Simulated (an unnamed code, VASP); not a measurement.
# Cross-check of As2S3 between VASP and the unnamed code

Wanted: the spread between two codes on one cell, functional and k mesh. Of the first pair: The structure shown is the start of the unnamed-code relaxation below; VASP solves that cell, so the two are compared at the walk's first step.

Method: plane waves, with VASP 6.6.1 beside it; PBE with D3(BJ), in the unnamed code.

**1. The structure**

The cell holds 10 atoms: 6 S and 4 As. Cell: a = 5.758 Å, b = 8.717 Å, c = 32.200 Å, α = 90.0°, β = 90.0°, γ = 89.9°. It derives from As2S3. Vacuum lies along c.

**2. The unnamed code: relaxation, PBE with D3(BJ)**

The unnamed code runs on its PAW soft_1 files.

The two programs are compared at the cell with which this relaxation starts, whose forces are those of its first step.

input.yaml reads:

```yaml
crystal:
  lattice:
    - [5.7577, 0.0, 0.0]
    - [0.0211472454, 8.7168743483, 0.0]
    - [0.0, 0.0, 32.2]
  atoms:
    - { symbol: S, position: [0.31075044, 0.77483024, 0.4610664899] }
    - { symbol: S, position: [0.05701431, 0.2753013, 0.4619700621] }
    - { symbol: As, position: [0.95509744, 0.87477902, 0.4748617679] }
    - { symbol: As, position: [0.41257913, 0.37426924, 0.4759647856] }
    - { symbol: S, position: [0.80930828, 0.6493313, 0.498874318] }
    - { symbol: S, position: [0.55713654, 0.14949103, 0.501104532] }
    - { symbol: As, position: [0.46575431, 0.72951533, 0.5247060867] }
    - { symbol: As, position: [0.90404855, 0.22692591, 0.5257970202] }
    - { symbol: S, position: [0.01227763, 0.98170595, 0.5383532949] }
    - { symbol: S, position: [0.3555549, 0.48630897, 0.5389335101] }
  periodic: [true, true, false]
kpoints:
  mp_grid: { grid: [4, 2, 1] }
hamiltonian:
  xc: pbe
  dispersion: d3bj
  pseudopotentials: { kind: paw, paw: { folder: soft_1 } }
scf:
  occupations: { method: fermi_dirac, width: 0.02 }
relax:
  f_tol: 0.01
  max_steps: 100
  cell: {}
```

Started as:

```console
$ dft run input.yaml --threads 4 --pin off --max-ram 17510MiB --backend cpu --events-out ev --progress --plain --runs-dir out
```

Numbers of over 12 decimals in the logs are rounded to 6 here.

The log of the run:

```text
Engine: dft, aarch64-unknown-linux-gnu
Pseudopotentials: kind: paw
Pseudopotential: S, paw, valence charge 6, recommended cutoff 420 eV (normal), soft_1/S.paw
Pseudopotential: As, paw, valence charge 15, recommended cutoff 420 eV (normal), soft_1/As.paw
Functional definition: PBE
  parameter kappa = 0.804
  parameter beta = 0.066725
  exchange = pbe_x(kappa = kappa, mu = beta*pi^2/3)
  correlation = pbe_c(beta = beta)
Crystal: 10 atoms, lattice volume = 1616.091 Å³
Basis set: ecut = 420 eV, 31631 PW (Γ), exchange–correlation on 80×120×432 points (8 copies of the dense FFT grid, shifted against one another)
Bands: 58, of which v1, the nominal top of the filled ones, is band 48 counted from 1 (47 counted from 0)
Symmetry: 1 space group operations
Space group: P1 (ITA 1), of the structure as read, at distance tolerance 1.2e-4 Å
k-points: 6 of 8 (time reversal used)
Non-local potential: S, projectors of the file, l = 0: 2, l = 1: 2, l = 2: 1
Non-local potential: As, projectors of the file, l = 0: 2, l = 1: 2, l = 2: 3, l = 3: 1
PAW form: soft (Blöchl's): semilocal exchange-correlation on the pseudo side does not see the compensation charge
PAW one-centre angular grid: S, 110 points (default); XC on 64 Gauss nodes
PAW one-centre angular grid: As, 590 points (default); XC on 64 Gauss nodes
Initial density: superposition of atomic densities (neutral atoms: chi_scale 0, normalization atom)
Initial wavefunctions: pseudopotential atomic-orbital guess
Functional: x = pbe(κ = 0.804, μ = 0.219515), c = pbe(β = 0.066725)
SCF iter   1: F=—  HF=-24841.378206 eV  |F-HF|=—  |Δ(HF+E_count)|=         —  Δρ=1.59e-2  dr2=5.61e0  ethr=3.10e-3  ⟨swp⟩=10.5  Hψ=1832  notcnv=0
preconditioner: auto → Resta (q_TF=auto, 1.704 Å⁻¹)  ε∞=1.5  [insulator: Δε(μ)=2.799 eV  Ē_g=9.327 eV  σ=0.020 eV  W_gap=1.00  n_scr=134 (ndim 8)  ℏωp=6.9 eV  f_vac=0.807  D(μ)=0.00/eV (n_scr^D=0)  ε∞_Penn≈1.5  vacuum switching on, ρ_ref=6.3e-3 e/Å³]
SCF iter   2: F=—  HF=-24840.091879 eV  |F-HF|=—  |Δ(HF+E_count)|=    1.29e0  Δρ=7.41e-3  dr2=7.60e-1  ethr=3.10e-3  ⟨swp⟩=3.8  Hψ=660  notcnv=0  defer=22
SCF iter   3: F=—  HF=-24839.951084 eV  |F-HF|=—  |Δ(HF+E_count)|=   1.41e-1  Δρ=3.53e-3  dr2=1.32e-1  ethr=7.91e-4  ⟨swp⟩=4.2  Hψ=722  notcnv=0  defer=22
SCF iter   4: F=—  HF=-24839.946230 eV  |F-HF|=—  |Δ(HF+E_count)|=   4.85e-3  Δρ=1.23e-3  dr2=2.03e-2  ethr=1.38e-4  ⟨swp⟩=3.0  Hψ=574  notcnv=0  defer=22
SCF iter   5: F=—  HF=-24839.947756 eV  |F-HF|=—  |Δ(HF+E_count)|=   1.53e-3  Δρ=4.61e-4  dr2=2.04e-2  ethr=2.12e-5  ⟨swp⟩=4.8  Hψ=707  notcnv=0  defer=22
SCF iter   6: F=—  HF=-24839.945032 eV  |F-HF|=—  |Δ(HF+E_count)|=   2.72e-3  Δρ=9.04e-5  dr2=1.23e-4  ethr=2.12e-5  ⟨swp⟩=3.0  Hψ=480  notcnv=0  defer=22
SCF iter   7: F=—  HF=-24839.945105 eV  |F-HF|=—  |Δ(HF+E_count)|=   7.33e-5  Δρ=5.99e-5  dr2=4.55e-5  ethr=1.28e-7  ⟨swp⟩=3.0  Hψ=707  notcnv=0  defer=22
SCF iter   8: F=—  HF=-24839.945044 eV  |F-HF|=—  |Δ(HF+E_count)|=   6.14e-5  Δρ=2.75e-5  dr2=2.48e-5  ethr=4.74e-8  ⟨swp⟩=3.2  Hψ=805  notcnv=0  defer=22
SCF iter   9: F=—  HF=-24839.945042 eV  |F-HF|=—  |Δ(HF+E_count)|=   1.85e-6  Δρ=7.17e-6  dr2=1.92e-6  ethr=2.58e-8  ⟨swp⟩=2.2  Hψ=449  notcnv=0  defer=22
SCF iter  10: F=—  HF=-24839.945042 eV  |F-HF|=—  |Δ(HF+E_count)|=   1.91e-7  Δρ=3.06e-6  dr2=2.10e-7  ethr=2.00e-9  ⟨swp⟩=3.2  Hψ=694  notcnv=0  defer=22
SCF iter  11: F=-24839.945042 eV  HF=-24839.945042 eV  |F-HF|=1.29e-8  |Δ(HF+E_count)|=   7.52e-8  Δρ=1.21e-6  dr2=2.43e-8  ethr=1.04e-10  ⟨swp⟩=6.2  Hψ=1419  notcnv=0
SCF 1 converged in 11 iterations: F = -24839.945042 eV  dr2 = 2.43e-8
  greatest PAW one-centre occupation: 0.999 electrons in one spin orbital (limit 2), on the As atom at site 3 (counted from 0), in its partial waves of l = 2
relax step   1: F+E_penalty+E_count = -24839.94504202 eV  Δ(F+E_penalty+E_count) = +0.000e0 eV  max|allowed force component| = 3.054e-1 eV/Å  Δτ_max = 0.0000 Å  P = +0.722 N/m  Ω = 1616.091 Å³  fix = [c, alpha, beta]  reactions: c +0.000 N/m; alpha +0.000, beta +0.000 N/m/rad  (11 SCF iters, dr2 threshold 1.00e-7 eV, accepted)
[...]
relax step   6: F+E_penalty+E_count = -24839.97922013 eV  Δ(F+E_penalty+E_count) = +6.471e-4 eV  max|allowed force component| = 4.633e-2 eV/Å  Δτ_max = 0.0190 Å  P = -0.006 N/m  Ω = 1626.315 Å³  energy of the carried Pulay correction = -1.978e-4 eV  fix = [c, alpha, beta]  (8 SCF iters, dr2 threshold 8.63e-9 eV, rejected (line search))
[...]
relax step   7: F+E_penalty+E_count = -24839.98007334 eV  Δ(F+E_penalty+E_count) = -2.061e-4 eV  max|allowed force component| = 3.390e-3 eV/Å  Δτ_max = 0.0081 Å  P = -0.002 N/m  Ω = 1626.994 Å³  energy of the carried Pulay correction = -2.108e-4 eV  fix = [c, alpha, beta]  reactions: c -0.000 N/m; alpha -0.000, beta +0.000 N/m/rad  (11 SCF iters, accepted)
[...]
relax step   8: F+E_penalty+E_count = -24839.98034550 eV  Δ(F+E_penalty+E_count) = -2.722e-4 eV  max|allowed force component| = 3.367e-3 eV/Å  Δτ_max = 0.0000 Å  P = -0.001 N/m  Ω = 1626.994 Å³  fix = [c, alpha, beta]  reactions: c -0.000 N/m; alpha -0.000, beta +0.000 N/m/rad  stress off target by 9.91e-3 N/m on what of the cell is left free  SCF on the basis re-selected at this cell (its energy is not comparable with the rows above)  (10 SCF iters)
basis re-selected at this cell: Δ(F+E_penalty+E_count) = -2.722e-4 eV, ΔP = +0.001 N/m vs the last step (what re-selecting the basis moved, of the pressure what is left beyond the Pulay correction that the steps carried, after the strain that the cell walked since its last selection, with what the two solves' SCF thresholds leave and, on support functions, any second-order correction that the steps lacked; it is no m [...]
SCF converged after 10 iterations
Free energy (F): -24839.980345 eV
Harris-Foulkes:  -24839.980345 eV  (|F-HF|=2.53e-9)
Internal energy: -24839.980345 eV  (E = F + TS)
E sigma→0 (E₀):  -24839.980345 eV
Fermi energy:    -4.524926 eV
--- Per-component energies (eV) ---
  E_band       = -2286.454260
  E_kinetic    = 1010.218460
  E_local      = -124238.973772  (includes V_loc(G=0)·N_el)
  E_nonlocal   = -1360.387807
  E_hartree    = 61797.007003
  E_xc         = -807.806793
  E_vxc        = -780.887654  (∫ρ·V_xc dr)
  E_paw        = -11706.537400  (= ΣΔE_a)
  E_vpaw       = -510.437334  (= ΣTr[D̂ρ^β])
  E_aug_tail   = -0.000028  (compensation charges beyond the density's cutoff)
  E_ewald      = 50468.300386
  E_disp       = -1.800396  (pairwise vdW)
  E_smearing   = -0.000000  (= −TS)
  E_closure    = -0.000000  (closes the sum)
  Σ components = -24839.980345   (vs F -24839.980345, Δ=0.00e0)
--- Forces (eV/Å), atoms counted from 1 ---
  atom   1  S     -0.00207423     0.00103409    -0.00068737
  atom   2  S      0.00181876     0.00173618    -0.00180746
  atom   3  As     0.00240261     0.00016632    -0.00292566
  atom   4  As    -0.00206997    -0.00078388    -0.00222697
  atom   5  S      0.00144648    -0.00090667     0.00095563
  atom   6  S     -0.00102176     0.00023455    -0.00147598
  atom   7  As    -0.00145565    -0.00028499     0.00336730
  atom   8  As     0.00013508    -0.00142616     0.00301417
  atom   9  S      0.00170011     0.00005430     0.00102987
  atom  10  S     -0.00088122     0.00017653     0.00075616
  max |Σ_I F_I| component: 3.05e-7 eV/Å
--- 2D stress c σ (N/m, compression-positive) ---
        0.006946       0.000005      -0.000000
        0.000005      -0.009906      -0.000000
       -0.000000      -0.000000       0.000000
  P = ½ c Tr σ = -0.0015 N/m
--- Relaxed structure (7 steps of the walk, 6 accepted, 1 SCFs on fresh bases) ---
  F+E_penalty+E_count = -24839.98034550 eV   max|allowed force component| = 3.367e-3 eV/Å   (the final SCF, on the basis selected at the relaxed cell)
  cell:  # Å, volume = 1626.9939 Å³
    - [5.867095, -0.0055457, 0]
    - [0.013153, 8.612045, 0]
    - [0, 0, 32.2]
  atoms:
    - { symbol: S, position: [0.305973, 0.771151, 0.460596] }
    - { symbol: S, position: [0.061859, 0.270540, 0.460935] }
    - { symbol: As, position: [0.957811, 0.876993, 0.475705] }
    - { symbol: As, position: [0.409983, 0.376512, 0.475907] }
    - { symbol: S, position: [0.805683, 0.647510, 0.499204] }
    - { symbol: S, position: [0.562032, 0.147569, 0.499899] }
    - { symbol: As, position: [0.465604, 0.732318, 0.524534] }
    - { symbol: As, position: [0.903089, 0.231580, 0.524937] }
    - { symbol: S, position: [0.015349, 0.983442, 0.539982] }
    - { symbol: S, position: [0.352139, 0.484843, 0.539933] }
```

Elapsed: 1.7 min, on 4 threads of Arm Neoverse V1, shared host; peak memory 2 GiB.

**3. VASP: single point, PBE with D3(BJ), start cell, pair 1**

The same cell, functional, mesh and smearing now go to VASP, with its own data sets.

Lines of VASP's logs that name or quote its potential files are left out.

INCAR reads:

```
SYSTEM = As2S3
PREC = Accurate
ENCUT = 400
EDIFF = 1E-06
NELM = 120
ISMEAR = -1
SIGMA = 0.02
LREAL = .FALSE.
ALGO = Normal
GGA = PE
IVDW = 12
NBANDS = 38
LORBIT = 11
LWAVE = .FALSE.
LCHARG = .FALSE.
ISIF = 2
LDIPOL = .TRUE.
IDIPOL = 3
DIPOL = 0.5 0.5 0.5
LVHAR = .TRUE.
LASPH = .TRUE.
GGA_COMPAT = .FALSE.
EFERMI = MIDGAP
NELMDL = -8
KPAR = 2
```

POSCAR reads:

```
As2S3
1.0
    5.7577000000      0.0000000000      0.0000000000
    0.0211470000      8.7168740000      0.0000000000
    0.0000000000      0.0000000000     32.2000000000
S As
6 4
Direct
    0.3107504149      0.7748302889      0.4610664907
    0.0570142944      0.2753013294      0.4619700621
    0.8093083334      0.6493312855      0.4988743168
    0.5571364802      0.1494910905      0.5011045342
    0.0122776220      0.9817059418      0.5383532919
    0.3555550001      0.4863089681      0.5389335093
    0.9550975297      0.8747790779      0.4748617702
    0.4125792118      0.3742692621      0.4759647826
    0.4657543706      0.7295153056      0.5247060870
    0.9040485258      0.2269259599      0.5257970186
```

KPOINTS reads:

```
Automatic mesh
0
Gamma
4 2 1
0 0 0
```

Potentials, in the order of the species: S and As (PBE family, release 64).

Started as:

```console
$ mpirun -np 2 vasp_std
```

The log of the run:

```text
[banner, memory and clock lines left out]
running    2 mpi-ranks, on    1 nodes
 distrk:  each k-point on    1 cores,    2 groups
 distr:  one band on    1 cores,    1 groups

 POSCAR found type information on POSCAR S As
 POSCAR found :  2 types and      10 ions
 LDA part: xc-table for (Slater+PW92), standard interpolation
 POSCAR, INCAR and KPOINTS ok, starting setup
 FFT: planning ... GRIDC
 FFT: planning ... GRID_SOFT
 FFT: planning ... GRID
 WAVECAR not read
 entering main loop
       N       E                     dE             d eps       ncg     rms          rms(c)
DAV:   1     0.426375679506E+03    0.42638E+03   -0.13759E+04   512   0.781E+02
DAV:   2     0.541428979259E+02   -0.37223E+03   -0.36209E+03   720   0.159E+02
DAV:   3    -0.410547525404E+02   -0.95198E+02   -0.94615E+02   560   0.877E+01
DAV:   4    -0.458783190585E+02   -0.48236E+01   -0.47470E+01   608   0.252E+01
DAV:   5    -0.460229291877E+02   -0.14461E+00   -0.14387E+00   720   0.370E+00
DAV:   6    -0.460244692367E+02   -0.15400E-02   -0.15378E-02   618   0.396E-01
DAV:   7    -0.460245122424E+02   -0.43006E-04   -0.42993E-04   728   0.608E-02
DAV:   8    -0.460245126519E+02   -0.40952E-06   -0.40852E-06   498   0.610E-03    0.184E+01
DAV:   9    -0.446442346499E+02    0.13803E+01   -0.28427E+00   492   0.653E+00    0.131E+01
DAV:  10    -0.446145697697E+02    0.29665E-01   -0.12969E+00   562   0.398E+00    0.149E+00
DAV:  11    -0.445715161172E+02    0.43054E-01   -0.15218E-01   540   0.176E+00    0.978E-01
DAV:  12    -0.445724907517E+02   -0.97463E-03   -0.37102E-02   544   0.746E-01    0.247E-01
DAV:  13    -0.445716897446E+02    0.80101E-03   -0.25489E-03   602   0.242E-01    0.196E-01
DAV:  14    -0.445713165978E+02    0.37315E-03   -0.10303E-03   576   0.126E-01    0.624E-02
[...]
DAV:  21    -0.445732267255E+02   -0.10644E-03   -0.30069E-06   498   0.581E-03    0.391E-03
DAV:  22    -0.445733258283E+02   -0.99103E-04   -0.14595E-06   458   0.341E-03    0.210E-03
DAV:  23    -0.445733742621E+02   -0.48434E-04   -0.80076E-07   424   0.314E-03    0.195E-03
DAV:  24    -0.445733997642E+02   -0.25502E-04   -0.36753E-07   426   0.199E-03    0.129E-03
DAV:  25    -0.445734106873E+02   -0.10923E-04   -0.19262E-07   412   0.121E-03    0.385E-04
DAV:  26    -0.445734133636E+02   -0.26763E-05   -0.34379E-08   392   0.582E-04    0.409E-04
DAV:  27    -0.445734163823E+02   -0.30187E-05   -0.55472E-08   406   0.604E-04    0.159E-04
DAV:  28    -0.445734164810E+02   -0.98644E-07    0.41956E-10   282   0.279E-04
   1 F= -.46391458E+02 E0= -.46391458E+02  d E =0.000000E+00
```

OUTCAR, selected parts (step 3):

```text
ion  position               nearest neighbor table
   1  0.311  0.775  0.461-   7 2.27   9 2.27
   2  0.057  0.275  0.462-   8 2.27  10 2.28
   3  0.809  0.649  0.499-   9 2.26   7 2.27
   4  0.557  0.149  0.501-  10 2.25   8 2.28
   5  0.012  0.982  0.538-  10 2.26   7 2.27
   6  0.356  0.486  0.539-   9 2.26   8 2.27
   7  0.955  0.875  0.475-   1 2.27   5 2.27   3 2.27
   8  0.413  0.374  0.476-   2 2.27   6 2.27   4 2.28
   9  0.466  0.730  0.525-   3 2.26   6 2.26   1 2.27
  10  0.904  0.227  0.526-   4 2.25   5 2.26   2 2.28

  LATTYP: Found a simple monoclinic cell.
 ALAT       =     5.7577000000
 B/A-ratio  =     5.5925108984
 C/A-ratio  =     1.5139551646
 COS(beta)  =    -0.0024259772

 Subroutine GETGRP returns: Found  1 space group operations
 (whereof  1 operations were pure point group operations)

The static configuration has the point symmetry C_1 .

 Found      6 irreducible k-points:

   k-points           NKPTS =      6   k-points in BZ     NKDIM =      6   number of bands    NBANDS=     38

   dimension x,y,z NGX =    40 NGY =   60 NGZ =  210
   dimension x,y,z NGXF=    80 NGYF=  120 NGZF=  420

   ENCUT  =  400.0 eV  29.40 Ry    5.42 a.u.   9.39 14.22 52.51*2*pi/ulx,y,z

   NELECT =      56.0000    total number of electrons

 k-points in reciprocal lattice and weights: Automatic mesh
   0.00000000  0.00000000  0.00000000       0.125
   0.25000000  0.00000000  0.00000000       0.250
   0.50000000  0.00000000  0.00000000       0.125
   0.00000000  0.50000000  0.00000000       0.125
   0.25000000  0.50000000  0.00000000       0.250
   0.50000000  0.50000000  0.00000000       0.125

 dipolmoment           0.000000      0.000000     -0.006685 electrons x Angstroem

 average (electrostatic) potential at core
       1 -95.3768       2 -95.3839       3 -95.4056       4 -95.4256       5 -95.3988
       6 -95.3883       7 -59.2652       8 -59.2746       9 -59.2674      10 -59.2850

 E-fermi :  -3.2541

 k-point     1 :       0.0000    0.0000    0.0000
  band No.  band energies     occupation
    ...
     24      -5.4822      2.00000
     25      -5.3857      2.00000
     26      -5.1553      2.00000
     27      -4.6970      2.00000
     28      -4.5302      2.00000
     29      -1.8741      0.00000
     30      -1.6181      0.00000
     31      -1.4480      0.00000
     32      -1.1680      0.00000
     33      -1.0826      0.00000
    ...

 k-point     2 :       0.2500    0.0000    0.0000
  band No.  band energies     occupation
    ...
     24      -5.5923      2.00000
     25      -5.4066      2.00000
     26      -5.0303      2.00000
     27      -4.7594      2.00000
     28      -4.3769      2.00000
     29      -1.9840      0.00000
     30      -1.7429      0.00000
     31      -1.4764      0.00000
     32      -1.2450      0.00000
     33      -1.0776      0.00000
    ...

 k-point     3 :       0.5000    0.0000    0.0000
  band No.  band energies     occupation
    ...
     24      -5.4761      2.00000
     25      -5.3330      2.00000
     26      -5.1626      2.00000
     27      -4.7898      2.00000
     28      -4.4278      2.00000
     29      -2.1313      0.00000
     30      -1.7444      0.00000
     31      -1.5927      0.00000
     32      -1.2541      0.00000
     33      -1.0177      0.00000
    ...

 Edisp (eV)   -1.81804

  Total       2.58297     2.15626     1.91784    -0.04372    -0.14503     0.05853
  in kB       2.56073     2.13770     1.90133    -0.04334    -0.14378     0.05802
  external pressure =        2.20 kB  Pullay stress =        0.00 kB

  energy-cutoff  :      400.00
  volume of cell :     1616.09
      direct lattice vectors                 reciprocal lattice vectors
     5.757700000  0.000000000  0.000000000     0.173680463 -0.000421346  0.000000000
     0.021147000  8.716874000  0.000000000     0.000000000  0.114720025  0.000000000
     0.000000000  0.000000000 32.200000000     0.000000000  0.000000000  0.031055901

 POSITION                                       TOTAL-FORCE (eV/Angst)
 -----------------------------------------------------------------------------------
      1.80559      6.75410     14.84634         0.085396     -0.066740     -0.278042
      0.33409      2.39977     14.87544        -0.104304     -0.071620     -0.214408
      4.67349      5.66014     16.06375         0.157123     -0.230985     -0.001116
      3.21099      1.30310     16.13557        -0.155338     -0.210998     -0.013329
      0.09145      8.55741     17.33498         0.117260     -0.150410      0.318546
      2.05746      4.23909     17.35366        -0.118052     -0.167601      0.268144
      5.51766      7.62534     15.29055        -0.125308      0.211809     -0.225428
      2.38342      3.26246     15.32607         0.105401      0.194446     -0.205506
      2.69710      6.35909     16.89554        -0.028006      0.247721      0.199041
      5.21004      1.97808     16.93066         0.065827      0.244377      0.152099
 -----------------------------------------------------------------------------------
    total drift:                               -0.000519     -0.000191     -0.000459

  FREE ENERGIE OF THE ION-ELECTRON SYSTEM (eV)
  ---------------------------------------------------
  free  energy   TOTEN  =       -46.3914580508 eV

  energy  without entropy=      -46.3914580508  energy(sigma->0) =      -46.39145805

 vacuum level on the upper side and lower side of the slab         1.231         1.255

 total charge
# of ion       s       p       d       tot
------------------------------------------
    1        1.366   2.325   0.000   3.692
    2        1.366   2.323   0.000   3.690
    3        1.372   2.318   0.000   3.690
    4        1.372   2.317   0.000   3.689
    5        1.366   2.328   0.000   3.694
    6        1.366   2.327   0.000   3.693
    7        1.312   1.281   0.087   2.680
    8        1.313   1.279   0.086   2.678
    9        1.310   1.289   0.088   2.688
   10        1.310   1.288   0.088   2.686
--------------------------------------------------
tot         13.453  19.078   0.349  32.880

[... 3 further parts left out ...]
```

(Continued in part 2 of 2.)

[Lines on the potential files, build, host, timing and source positions are cut from VASP's logs without a mark.]

[Logs are printed without paths, hosts, clocks, repeated set-up lines and the standing remarks that a program may print on its own settings, such as how far it seeks lower states.]

[Hosts, paths, dates, database ids (printed as entryN), source tags and the programs' standing remarks are cut or masked in the printed files.]

[VASP runs that did not converge can be left out without a line of their own.]
